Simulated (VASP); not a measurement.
# BeAl35N35 (a cell with a defect) in VASP: a series of runs, part 2 of 2

VASP 6.6.1.

### Step 3. Single point, PBE

INCAR

```
ALGO = Normal
EDIFF = 1E-7
ENCUT = 520
GGA = PE
ISIF = 2
ISMEAR = -1
LASPH = T
LCHARG = T
LELF = T
LREAL = Auto
LVHAR = T
LWAVE = F
NBANDS = 182
NELECT = 280.0
NELM = 60
PREC = Accurate
SIGMA = 0.01
```

KPOINTS

```
Automatic mesh
0
Gamma
  1 1 1
  0.25 0.25 0.25
```

POSCAR

```
BeAl35N35
1.0
    9.3892708701      0.0000000899      0.0000000000
   -4.6946355101      8.1313470499      0.0000000000
    0.0000000000      0.0000000000     10.0348065900
Al N Be
35 35 1
Direct
    0.2239871155      0.1127914977      0.2479534849
    0.0879300595      0.1779189446      0.5142733954
    0.2269349365      0.1114461821      0.7523446472
    0.1071730470      0.2149137151      0.9945792973
    0.2236769276      0.4458171297      0.1888459449
    0.0883446270      0.5783244719      0.5143967890
    0.2290958189      0.4486575385      0.7499849547
    0.1073320308      0.5605585629      0.9945880899
    0.2240038561      0.7793674162      0.2479357479
    0.1130737379      0.8906777774      0.4990357136
    0.2270339361      0.7838932685      0.7524159884
    0.1111466594      0.8897139102      1.0011342644
    0.5550906467      0.1116955254      0.2506736668
    0.4469412130      0.2283822081      0.5013947593
    0.5554449589      0.1118866033      0.7510266403
    0.4466698158      0.2246238283      1.0010720100
    0.5544234738      0.4469931118      0.2540502857
    0.5565523450      0.4454641656      0.7472569031
    0.4549471566      0.5616794371      0.9941329650
    0.5543800804      0.7756212560      0.2539877655
    0.4469581269      0.8870088579      0.5014395894
    0.5565220913      0.7793355013      0.7473127636
    0.4467073159      0.8904500315      1.0011038119
    0.8871171061      0.1109531188      0.2480488809
    0.7743612207      0.2212583066      0.5016841039
    0.8844460754      0.1102643701      0.7527073547
    0.7764160757      0.2223213632      1.0012671236
    0.8872136331      0.4442478984      0.2480588809
    0.7728439505      0.5570669552      0.4993470284
    0.8845428115      0.4422570817      0.7527234947
    0.7772354507      0.5568389884      1.0009850883
    0.8892724347      0.7786650859      0.2492101646
    0.7726922902      0.8837411245      0.4993373290
    0.8899851777      0.7790024468      0.7505618866
    0.7772144504      0.8885576532      1.0009770678
    0.2235209281      0.1139281706      0.4394452491
    0.1096409248      0.2202236732      0.1887062439
    0.2235411717      0.1114300285      0.9407251635
    0.1122701943      0.2244669194      0.6931725097
    0.1097714252      0.5570369232      0.1886848367
    0.2231639528      0.4459665330      0.9484516656
    0.1124264994      0.5557074647      0.6932979625
    0.2236881669      0.7785353094      0.4394881293
    0.1123990876      0.8899990917      0.1915589237
    0.2236266097      0.7809673422      0.9407735805
    0.1128945133      0.8903124515      0.6890594188
    0.5537952643      0.1113347351      0.4413807716
    0.4457105068      0.2250390554      0.1922847321
    0.5554307208      0.1121443505      0.9415378688
    0.4455510700      0.2230659804      0.6906243978
    0.5503609063      0.4521416816      0.4447227666
    0.4479660225      0.5578916222      0.1862155447
    0.5572931754      0.4453695818      0.9376208242
    0.4466167634      0.5572413638      0.6837201355
    0.5503339819      0.7669190647      0.4447948314
    0.4457202152      0.8884140880      0.1922870240
    0.5573160984      0.7807932469      0.9376853354
    0.4456067039      0.8903546459      0.6906878383
    0.8868889157      0.1114900844      0.4398854982
    0.7779047673      0.2227461811      0.1915213058
    0.8869057014      0.1108716497      0.9410288047
    0.7779140128      0.2227585194      0.6909041776
    0.8870331377      0.4438888122      0.4398408740
    0.7769177386      0.5558772933      0.1920269233
    0.8869866755      0.4447310333      0.9410019187
    0.7805420217      0.5571917667      0.6890777333
    0.8912296055      0.7800475324      0.4405767783
    0.7768845858      0.8886069469      0.1919286757
    0.8895561485      0.7791389870      0.9410452206
    0.7804747422      0.8908524562      0.6890591558
    0.4975816665      0.5830054452      0.5182284493
```

Potentials or basis: VASP PAW PBE potentials, release 64 (Al, N, Be).

Command:

```sh
$ cat potpaw_PBE.64/Al/POTCAR potpaw_PBE.64/N/POTCAR potpaw_PBE.64/Be/POTCAR > POTCAR
$ mpirun -np 1 vasp_std > vasp.out
```

Run time: 17 min. Hardware: 1 thread of Intel Xeon 6975P-C (Granite Rapids), shared host; peak memory 1.1 GiB.

Results (log left out):

```
Free energy   : -538.0621 eV
Largest force : 0.067 eV/Å
```

Forces in eV/Å, atoms in the order of the input:
```
Al   0.031 -0.021 -0.001
Al  -0.012  0.006  0.013
Al   0.024 -0.018 -0.005
Al  -0.027  0.014  0.001
Al   0.037 -0.022 -0.001
Al  -0.025  0.014 -0.012
Al   0.026 -0.019 -0.014
Al  -0.031  0.018 -0.002
Al   0.030 -0.012  0.000
Al  -0.027  0.014 -0.005
Al   0.025 -0.010  0.000
Al  -0.028  0.014  0.002
Al   0.030 -0.022  0.005
Al  -0.027 -0.002  0.001
Al   0.022 -0.018  0.002
Al  -0.023  0.014 -0.001
Al   0.027 -0.018  0.000
Al   0.023 -0.014  0.001
Al  -0.023  0.018  0.003
Al   0.026 -0.006  0.013
Al  -0.019  0.015  0.000
Al   0.030 -0.011 -0.002
Al  -0.023  0.015  0.000
Al   0.023 -0.019  0.006
Al  -0.020  0.005  0.004
Al   0.020 -0.020  0.002
Al  -0.028  0.013  0.000
Al   0.025 -0.019  0.003
Al  -0.030  0.022 -0.003
Al   0.017 -0.016  0.001
Al  -0.029  0.019  0.004
Al   0.022 -0.007  0.001
Al  -0.024  0.013  0.012
Al   0.014 -0.012 -0.002
Al  -0.024  0.012  0.001
N    0.048 -0.023 -0.005
N   -0.029  0.032 -0.008
N    0.042 -0.022  0.003
N   -0.024  0.023  0.015
N   -0.051  0.038  0.020
N    0.037 -0.026 -0.002
N   -0.026  0.011 -0.007
N    0.020 -0.046  0.000
N   -0.038  0.028 -0.009
N    0.032 -0.030  0.004
N   -0.034  0.021 -0.003
N    0.035 -0.021  0.004
N   -0.043  0.024 -0.005
N    0.035 -0.021  0.001
N   -0.032  0.022  0.001
N    0.049 -0.010 -0.023
N   -0.038  0.006 -0.006
N    0.039 -0.028  0.004
N   -0.036  0.013  0.033
N    0.029  0.001 -0.042
N   -0.038  0.022 -0.001
N    0.028 -0.027 -0.002
N   -0.035  0.023 -0.004
N    0.016 -0.005 -0.016
N   -0.038  0.029  0.000
N    0.038 -0.012 -0.006
N   -0.033  0.029 -0.003
N    0.044  0.004  0.008
N   -0.037  0.021 -0.007
N    0.043 -0.016  0.004
N   -0.038  0.022 -0.005
N    0.054 -0.035 -0.007
N   -0.037  0.020  0.007
N    0.041 -0.024  0.002
N   -0.037  0.023  0.005
Be  -0.017 -0.005  0.022
```

Levels at points of the mesh, in eV from the Fermi level:
| k point | band 138 | band 139 | band 140 | band 141 | band 142 | band 143 |
| --- | --- | --- | --- | --- | --- | --- |
| (0.25, 0.25, 0.25) | -0.43 | -0.38 | -0.25 | 2.28 | 4.61 | 4.73 |

Caveat: the cell carries a net charge on a neutralising background, which shifts energy and pressure; the cell is charged against a uniform background, so pressure and absolute levels hang on convention.
